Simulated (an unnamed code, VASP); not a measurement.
# Cross-check of PtRh (Rh0.5Pt0.5, fcc solid solution) between VASP and the unnamed code, part 2 of 2

Aim: how closely do two programs agree when they are given the same cell, functional and k mesh? The cell is invented: As first built, before any earlier steps moved the atoms or strained the cell (in the runner's words): 2x2x2 conventional cells of the Rh type (32 atoms: 16 Rh, 16 Pt); Rh/Pt share their sites, the best of 600 random draws by like-pair counts in two shells; start lattice by linear mixing of the end members' cells; atoms moved at random by 0.02 A. It may not be a known or stable phase. Of the first pair: The structure shown is the start of the unnamed-code relaxation below; VASP solves that cell, so the two are compared at the walk's first step.

VASP 6.6.1 and the unnamed code.

So far. Step 4 (Differences): The largest component of a force difference here is 9 meV/Å. Step 5 (unnamed code: relaxation, PBE with D3(BJ)): This is the run of step 2 again, met here at its other cell.

**6. VASP: single point, PBE with D3(BJ), relaxed cell, pair 2**

Level of this step: PBE with D3(BJ); plane waves and PAW (Rh_pv, Pt); invented cell (VASP).

The same cell, functional, mesh and smearing now go to VASP, with its own data sets.

File INCAR:

```
SYSTEM = PtRh
PREC = Accurate
ENCUT = 500
EDIFF = 1E-06
NELM = 120
ISMEAR = 1
SIGMA = 0.15
LREAL = Auto
ALGO = Normal
GGA = PE
IVDW = 12
NBANDS = 232
LASPH = .TRUE.
LORBIT = 11
LWAVE = .FALSE.
LCHARG = .FALSE.
ISIF = 2
GGA_COMPAT = .FALSE.
KPAR = 4
```

File POSCAR:

```
PtRh
1.0
    7.7226560000      0.0003270000     -0.0000210000
    0.0003270000      7.7231120000      0.0059330000
   -0.0000210000      0.0059330000      7.7217280000
Rh Pt
16 16
Direct
    0.0000300000      0.0018000000      0.0027100000
    0.0000600000      0.2518800000      0.2528900000
    0.2461700000      0.2491600000      0.0025700000
    0.0025100000      0.0014000000      0.4988400000
    0.2457900000      0.0016400000      0.7484800000
    0.2458600000      0.2511900000      0.4981600000
    0.0000400000      0.7468700000      0.2528500000
    0.2459000000      0.4973500000      0.2550300000
    0.0001700000      0.4971200000      0.4958500000
    0.2459000000      0.7475200000      0.4980400000
    0.7544000000      0.2511300000      0.0028300000
    0.7540500000      0.2535000000      0.4983400000
    0.7547300000      0.4972000000      0.2525100000
    0.7542200000      0.7476900000      0.0029300000
    0.5001100000      0.4971100000      0.4984000000
    0.7524100000      0.4971300000      0.7485900000
    0.2437000000      0.0012400000      0.2521300000
    0.0002500000      0.2493200000      0.7486200000
    0.9983400000      0.4977600000      0.0045300000
    0.2465800000      0.7500900000      0.0024400000
    0.0002800000      0.7497000000      0.7486900000
    0.2485100000      0.4978500000      0.7462600000
    0.4999500000      0.0013200000      0.0004600000
    0.5000600000      0.2536500000      0.2526100000
    0.7559600000      0.0010300000      0.2504300000
    0.4976400000      0.0009700000      0.5007700000
    0.5003300000      0.2514800000      0.7483700000
    0.7537800000      0.0011300000      0.7513300000
    0.5028100000      0.4976300000      0.0021200000
    0.5000100000      0.7448300000      0.2525600000
    0.5002900000      0.7471900000      0.7484200000
    0.7536600000      0.7452600000      0.4987300000
```

File KPOINTS:

```
Automatic mesh
0
Gamma
3 3 3
0 0 0
```

Potentials, in the order of the species: Rh_pv and Pt (PBE family, release 64).

Launch:

```bash
> mpirun -np 4 vasp_std
```

Log:

```text
[... set-up lines as in an earlier step ...]
 entering main loop
       N       E                     dE             d eps       ncg     rms          rms(c)
DAV:   1     0.469103295772E+04    0.46910E+04   -0.22280E+05  7000   0.181E+03
DAV:   2     0.472872497140E+02   -0.46437E+04   -0.44941E+04  6864   0.541E+02
DAV:   3    -0.217759195041E+03   -0.26505E+03   -0.23802E+03  7664   0.119E+02
DAV:   4    -0.230507711727E+03   -0.12749E+02   -0.12308E+02  7432   0.227E+01
[...]
DAV:  22    -0.214033678855E+03    0.26175E-04   -0.89555E-05  7216   0.605E-02    0.452E-02
DAV:  23    -0.214033663753E+03    0.15102E-04   -0.26694E-05  7176   0.321E-02    0.195E-02
DAV:  24    -0.214033663374E+03    0.37940E-06   -0.81015E-06  6464   0.166E-02
   1 F= -.23688285E+03 E0= -.23689301E+03  d E =0.304672E-01
```

Parts of OUTCAR (step 6):

```text
 Edisp (eV)  -22.84919

  Total      -0.68612    -0.68938    -0.69776    -0.00271    -0.00837    -0.00229
  in kB      -2.38692    -2.39826    -2.42741    -0.00942    -0.02910    -0.00797
  external pressure =       -2.40 kB  Pullay stress =        0.00 kB

 POSITION                                       TOTAL-FORCE (eV/Angst)
 -----------------------------------------------------------------------------------
      0.00023      0.01392      0.02094        -0.000328     -0.000633      0.003449
      0.00054      1.94680      1.95424         0.001622     -0.000235      0.000588
      1.90117      1.92439      0.02132         0.001211      0.002523     -0.002618
      0.01937      0.01377      3.85192         0.001687     -0.000113     -0.000744
      1.89814      0.01719      5.77956         0.003379     -0.002031      0.003015
      1.89876      1.94300      3.84814         0.003667     -0.003574      0.002016
      0.00055      5.76966      1.95687        -0.000716      0.000757      0.001014
      1.89916      3.84268      1.97222         0.006433      0.004180     -0.006005
      0.00146      3.84226      3.83177        -0.000324      0.003357      0.007889
      1.89924      5.77622      3.85016         0.003654      0.003409      0.005043
      5.82605      1.93977      0.02333        -0.004550     -0.002082     -0.002158
      5.82334      1.96101      3.84953        -0.005650     -0.006144      0.005450
      5.82868      3.84168      1.95275        -0.003413      0.004422     -0.002681
      5.82483      5.77476      0.02704        -0.001431      0.001713     -0.002523
[...]
-----------------------------------------------------------------------------------
    total drift:                                0.008420     -0.001255     -0.003193

  FREE ENERGIE OF THE ION-ELECTRON SYSTEM (eV)
  ---------------------------------------------------
  free  energy   TOTEN  =      -236.8828524710 eV

  energy  without entropy=     -236.9133197075  energy(sigma->0) =     -236.89300822

[... 1 part as in an earlier step ...]

[... 2 further parts left out ...]
[key lines of the parts left out:]
E-fermi :  11.6800
```

The run ends at a pressure of -0.24 GPa, with forces up to 0.012 eV/Å.

**7. Side by side**

What differs besides the data sets and the points named for the pairs above, as far as they apply: the data sets hold 560 valence electrons in the unnamed code (on its default PAW (the set named soft_2) files) and 400 in VASP; the cutoff is 420 eV in the unnamed code and 500 eV in VASP (PREC = Accurate, projectors in real space); the unnamed code's pressure holds a Pulay correction, VASP's none. Total energies have different zeros and are not compared.

Both answers:

| quantity | unnamed code | VASP | difference |
| --- | --- | --- | --- |
| pressure (GPa) | 0.01 | -0.24 | +0.25 |

The largest component of a force difference here is 10 meV/Å.

**8. Outcome**

- r.m.s. force difference (single point, PBE with D3(BJ), start cell, pair 1): 3.8 meV/Å
- difference in pressure (single point, PBE with D3(BJ), relaxed cell, pair 2): 0.25 GPa

The r.m.s. force difference is 3.8 meV/Å (single point, PBE with D3(BJ), start cell, pair 1), within the 12 meV/Å picked in this series as the mark of a large difference. The data sets hold unlike numbers of valence electrons (560 in the unnamed code and 400 in VASP), so part of the differences may come from the potentials. How closely two codes agree says nothing of how well the functional describes the real material.

[Lines on the potential files, build, host, timing and source positions are cut from VASP's logs without a mark.]

[Logs are printed without paths, hosts, clocks, repeated set-up lines and the standing remarks that a program may print on its own settings, such as how far it seeks lower states.]

[Hosts, paths, dates, database ids (printed as entryN), source tags and the programs' standing remarks are cut or masked in the printed files.]

[VASP runs that did not converge can be left out without a line of their own.]
